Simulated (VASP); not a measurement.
# TaW in VASP: settings compared, part 3 of 3

VASP 6.6.1. Earlier steps stand in the parts before.

### Step 6. Relaxation of the atoms, revPBE

The input, INCAR:

```
SYSTEM = TaW
PREC     = Accurate       ! precision mode
ENCUT    = 520            ! plane-wave cutoff, eV
EDIFF    = 1E-6           ! SCF threshold, eV
ISMEAR   = -1             ! smearing method
SIGMA    = 0.05           ! smearing width, eV
LREAL    = .False.        ! projectors in reciprocal space
LASPH    = .True.         ! aspherical terms in the spheres
NELM     = 80             ! most SCF steps
ALGO     = Normal         ! electronic algorithm
ISIF     = 2              ! what is computed and relaxed
LWAVE    = .False.        ! write WAVECAR
LCHARG   = .False.        ! write CHGCAR
LDIPOL   = .True.       
IDIPOL   = 3            
DIPOL    = 0.5 0.5 0.500
GGA      = RE             ! functional
IBRION   = 2              ! ionic algorithm
NSW      = 40             ! ionic steps
EDIFFG   = -0.01          ! ionic threshold
```

The input, KPOINTS:

```
regular mesh
0
Gamma
  7 7 1
  0 0 0
```

The input, POSCAR:

```
TaW
1.0
    2.8156310853      0.0000000000      0.0000000000
   -0.9649541523      2.6451166123      0.0000000000
    0.0000000000      0.0000000000     26.3034960250
W Ta
3 3
Selective dynamics
Direct
    0.5000000000      0.5000000000      0.2851332003  F F F
    0.5000000000      0.5000000000      0.4570266401  F F F
    0.5000000000      0.5000000000      0.6289200798  T T T
    0.0000000000      0.0000000000      0.3710799202  F F F
    0.0000000000      0.0000000000      0.5429733599  T T T
    0.0000000000      0.0000000000      0.7148667997  T T T
```

Potentials or basis: VASP PAW PBE potentials, release 64 (W_sv, Ta_pv).

Started as:

```bash
$ cat potpaw_PBE.64/W_sv/POTCAR potpaw_PBE.64/Ta_pv/POTCAR > POTCAR
$ mpirun -np 1 vasp_std > vasp.out
```

OUTCAR:

```text
SYSTEM = TaW
   PREC = Accurate
   ENCUT = 520
   EDIFF = 1E-6
   ISMEAR = -1
   LREAL = .False.
   LASPH = .True.
   NELM = 80
   ISIF = 2
   GGA = RE
   IBRION = 2
   NSW = 40
   EDIFFG = -0.01

 ion  position               nearest neighbor table
   1  0.500  0.500  0.285-   4 2.78   4 2.78   4 3.23   4 3.23
   2  0.500  0.500  0.457-   5 2.78   5 2.78   4 2.78   4 2.78   5 3.23   5 3.23   4 3.23   4 3.23

   3  0.500  0.500  0.629-   5 2.78   5 2.78   6 2.78   6 2.78   5 3.23   5 3.23   6 3.23   6 3.23

   4  0.000  0.000  0.371-   2 2.78   2 2.78   1 2.78   1 2.78   2 3.23   2 3.23   1 3.23   1 3.23

   5  0.000  0.000  0.543-   2 2.78   2 2.78   3 2.78   3 2.78   2 3.23   2 3.23   3 3.23   3 3.23

   6  0.000  0.000  0.715-   3 2.78   3 2.78   3 3.23   3 3.23

  LATTYP: Found a base centered orthorhombic cell.
 ALAT       =     3.2282575800
 B/A-ratio  =     1.4292697797
 C/A-ratio  =     8.1478925931

  Lattice vectors:

 A1 = (   2.8156310853,   0.0000000000,   0.0000000000)
 A2 = (  -0.9649541523,   2.6451166123,   0.0000000000)
[... 352 lines left out ...]

 dipolmoment           0.000000      0.000000      0.006715 electrons x Angstroem

--------------------------------------- Ionic step        9  -------------------------------------------

 number of electron      75.0000003 magnetization

------------------------ aborting loop because EDIFF is reached ----------------------------------------
[... 35 lines left out ...]
--------------------------------------- Ionic step       10  -------------------------------------------

 number of electron      75.0000003 magnetization

 dipolmoment           0.000000      0.000000     -0.006069 electrons x Angstroem

 Free energy of the ion-electron system (eV)
  ---------------------------------------------------
  ext. energy  EPLUGINS =         0.00000000
  ---------------------------------------------------
  free energy    TOTEN  =       -69.68243397 eV

  energy without entropy =      -69.65130391  energy(sigma->0) =      -69.66686894

 E-fermi :   2.0324     XC(G=0):  -7.6144

 val. band max:        1.9994474637   @ k =  -0.1429   0.1429   0.0000
 cond. band min:       2.0477693774   @ k =   0.0000   0.0000   0.0000
 fundamental gap:      0.0483219137
 Fermi energy:         2.0324118314

 k-point     1 :       0.0000    0.0000    0.0000
  band No.  band energies     occupation
      1     -71.7038      2.00000
      2     -71.5688      2.00000
      3     -71.4452      2.00000
      4     -36.0412      2.00000
      5     -35.8388      2.00000
      6     -35.7234      2.00000
[... 757 lines left out ...]
     44       5.4997      0.00000
     45       6.6748      0.00000

------------------------ aborting loop because EDIFF is reached ----------------------------------------

 vacuum level on the upper side and lower side of the slab       (xc-potential included)        -0.383        -0.210

  FORCE on cell =-STRESS in cart. coord.  units (eV):
  Direction    XX          YY          ZZ          XY          YZ          ZX
  --------------------------------------------------------------------------------------
  -------------------------------------------------------------------------------------
  Total       -2.4295516     -2.8082734      0.2277577     -0.5190730      0.0000000      0.0000000
  in kB      -19.8702195    -22.9676164      1.8627284     -4.2452670      0.0000000      0.0000000
  external PRESSURE =     -13.6583692 kB  Pullay stress =       0.0000000 kB
[... 21 lines left out ...]
  FREE ENERGIE OF THE ION-ELECTRON SYSTEM (eV)
  ---------------------------------------------------
  free  energy   TOTEN  =       -69.6824339698 eV

  energy  without entropy=      -69.6513039121  energy(sigma->0) =      -69.66686894

 reached required accuracy - stopping structural energy minimisation

 vacuum level on the upper side and lower side of the slab         6.412         6.587
```

OSZICAR:

```text
N       E                     dE             d eps       ncg     rms          rms(c)
DAV:   1     0.864361065561E+03    0.86436E+03   -0.45351E+04  1656   0.164E+03
DAV:   2    -0.336968783707E+02   -0.89806E+03   -0.88353E+03  1616   0.505E+02
[... 127 lines left out ...]
       N       E                     dE             d eps       ncg     rms          rms(c)
DAV:   1    -0.696823723911E+02    0.56448E-04   -0.93857E-03  1470   0.540E-01    0.195E-02
DAV:   2    -0.696824361548E+02   -0.63764E-04   -0.71228E-04  1490   0.126E-01    0.135E-02
DAV:   3    -0.696824933362E+02   -0.57181E-04   -0.56074E-04  2040   0.625E-02    0.272E-02
DAV:   4    -0.696824468306E+02    0.46506E-04   -0.63976E-04  1926   0.676E-02    0.180E-02
DAV:   5    -0.696824332909E+02    0.13540E-04   -0.62738E-05  1718   0.263E-02    0.610E-03
DAV:   6    -0.696824339698E+02   -0.67892E-06   -0.97059E-06  1510   0.135E-02
  10 F= -.69682434E+02 E0= -.69666869E+02  d E =-.279201E-02
```

CONTCAR:

```text
TaW
   1.00000000000000
     2.8156310853000002    0.0000000000000000    0.0000000000000000
    -0.9649541523000000    2.6451166122999998    0.0000000000000000
     0.0000000000000000    0.0000000000000000   26.3034960250000012
  W               Ta
     3     3
Selective dynamics
Direct
     0.5000000000000000    0.5000000000000000    0.2851332003000024   F   F   F
     0.5000000000000000    0.5000000000000000    0.4570266400999969   F   F   F
     0.5000000000000000    0.5000000000000000    0.6320326904596323   T   T   T
     0.0000000000000000    0.0000000000000000    0.3710799202000032   F   F   F
     0.0000000000000000    0.0000000000000000    0.5441822996769577   T   T   T
     0.0000000000000000    0.0000000000000000    0.7173661036439867   T   T   T

  0.00000000E+00  0.00000000E+00  0.00000000E+00
  0.00000000E+00  0.00000000E+00  0.00000000E+00
  0.00000000E+00  0.00000000E+00  0.00000000E+00
  0.00000000E+00  0.00000000E+00  0.00000000E+00
  0.00000000E+00  0.00000000E+00  0.00000000E+00
  0.00000000E+00  0.00000000E+00  0.00000000E+00
```

Wall time 13 min (1 thread of Intel Xeon Platinum 8559C (Emerald Rapids), shared host); peak memory 0.39 GiB.

What came out:

* Free energy: -69.6824 eV
* Energy gained by relaxing: 2.4 meV/atom
* Ionic steps: 10
* Band gap on the k mesh: none (metal or under the smearing width)

The path:
```tsv
step	energy change (eV)	largest force (eV/Å)	pressure (GPa)
1	0.0000	0.5089	-0.73
2	-0.0066	0.5111	-0.67
3	-0.0066	0.5123	-0.67
4	-0.0079	0.5079	-0.71
5	-0.0106	0.4982	-0.85
6	-0.0104	0.4801	-1.10
7	-0.0114	0.4893	-0.97
8	-0.0126	0.4913	-1.07
9	-0.0142	0.4950	-1.36
10	-0.0142	0.4969	-1.37
```

Final structure:
```cif
data_structure
_symmetry_space_group_name_H-M 'P 1'
_symmetry_Int_Tables_number 1
_cell_length_a 2.8156
_cell_length_b 2.8156
_cell_length_c 26.3035
_cell_angle_alpha 90.000
_cell_angle_beta 90.000
_cell_angle_gamma 110.042
_cell_volume 195.90
loop_
_atom_site_label
_atom_site_type_symbol
_atom_site_fract_x
_atom_site_fract_y
_atom_site_fract_z
_atom_site_occupancy
W1 W 0.50000 0.50000 0.28513 1
W2 W 0.50000 0.50000 0.45703 1
W3 W 0.50000 0.50000 0.63203 1
Ta1 Ta 0.00000 0.00000 0.37108 1
Ta2 Ta 0.00000 0.00000 0.54418 1
Ta3 Ta 0.00000 0.00000 0.71737 1
```

Levels at points of the mesh, in eV from the Fermi level:
```tsv
k point	band 33	band 34	band 35	band 36	band 37	band 38	band 39	band 40	band 41	band 42
(0.00, 0.00, 0.00)	-0.59	-0.36	-0.24	-0.07	0.02	0.15	0.16	0.53	0.74	1.20
```

Caveat: the PAW data sets were made with another functional, which shifts forces and pressure a little. The run has no spin-orbit coupling, so splittings on Ta, W are missing.

### Step 7. Overview

```csv
level,potentials or basis,gap on the mesh (eV)
LDA,"VASP PAW LDA potentials, release 64 (W_sv, Ta_pv)",none
PBE,"VASP PAW PBE potentials, release 64 (W_sv, Ta_pv)",none
PBEsol,"VASP PAW PBE potentials, release 64 (W_sv, Ta_pv)",none
RPBE,"VASP PAW PBE potentials, release 64 (W_sv, Ta_pv)",none
revPBE,"VASP PAW PBE potentials, release 64 (W_sv, Ta_pv)",none
```

Alike in all rows: task relaxation of the atoms; no spin polarisation; cell atoms relaxed; k mesh 7 × 7 × 1; cutoff (eV) 520; smearing fermi-dirac 0.05 eV.

Caveats: the PAW data sets were made with another functional, which shifts forces and pressure a little (some runs).

Total energies depend on the potentials used, so only differences within one code and one set of settings carry meaning.
